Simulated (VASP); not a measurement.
Input of a VASP 6.6.1 run:

Contents of INCAR:

```
PREC = Accurate ; ENCUT = 520
EDIFF = 1E-7 ; ISMEAR = 0
SIGMA = 0.1 ; LREAL = False
LASPH = True ; NELM = 60
ALGO = Normal ; ISIF = 2
LWAVE = False ; LCHARG = False
LDIPOL = True ; IDIPOL = 3
DIPOL = 0.5 0.5 0.499 ; GGA = PE
NBANDS = 30
```

Contents of KPOINTS:

```
regular mesh
0
Gamma
  6 6 1
```

Contents of POSCAR:

```
Al
1.0
    5.7143027680      0.0000000000      0.0000000000
   -2.8571513840      4.9487313620      0.0000000000
    0.0000000000      0.0000000000     21.6657086725
Al
12
Direct
    0.3333333333      0.1666666667      0.3923250390
    0.3333333333      0.6666666667      0.3923250390
    0.8333333333      0.1666666667      0.3923250390
    0.8333333333      0.6666666667      0.3923250390
    0.6666666667      0.3333333333      0.4985264184
    0.6666666667      0.8333333333      0.4985264184
    0.1666666667      0.3333333333      0.4985264184
    0.1666666667      0.8333333333      0.4985264184
    0.0000000000      0.5000000000      0.6047167603
    0.0000000000      0.0000000000      0.6047167603
    0.5000000000      0.5000000000      0.6047167603
    0.5000000000      0.0000000000      0.6047167603
```

Potentials or basis: VASP PAW PBE potentials, release 64 (Al).

Command:

```sh
$ cat potpaw_PBE.64/Al/POTCAR > POTCAR
$ mpirun -np 1 vasp_std > vasp.out
```

Question: What does it give for the band gap on the k mesh?

Answer: None (metal or under the smearing width).

Question: Estimate the largest force.

Answer: 0.005 eV/Å.

Forces in eV/Å, atoms in the order of the input:
```
Al   0.000  0.000  0.005
Al   0.000  0.000  0.005
Al   0.000  0.000  0.005
Al   0.000  0.000  0.005
Al   0.000  0.000 -0.001
Al   0.000  0.000 -0.001
Al   0.000  0.000 -0.001
Al   0.000  0.000 -0.001
Al   0.000  0.000 -0.004
Al   0.000  0.000 -0.004
Al   0.000  0.000 -0.004
Al   0.000  0.000 -0.004
```

Cost: the PBE single point behind this (12 atoms in its input) took 2.4 min (wall time) on one MPI rank of Intel Xeon 6975P-C (Granite Rapids). The host was shared with other jobs, which can slow a run.
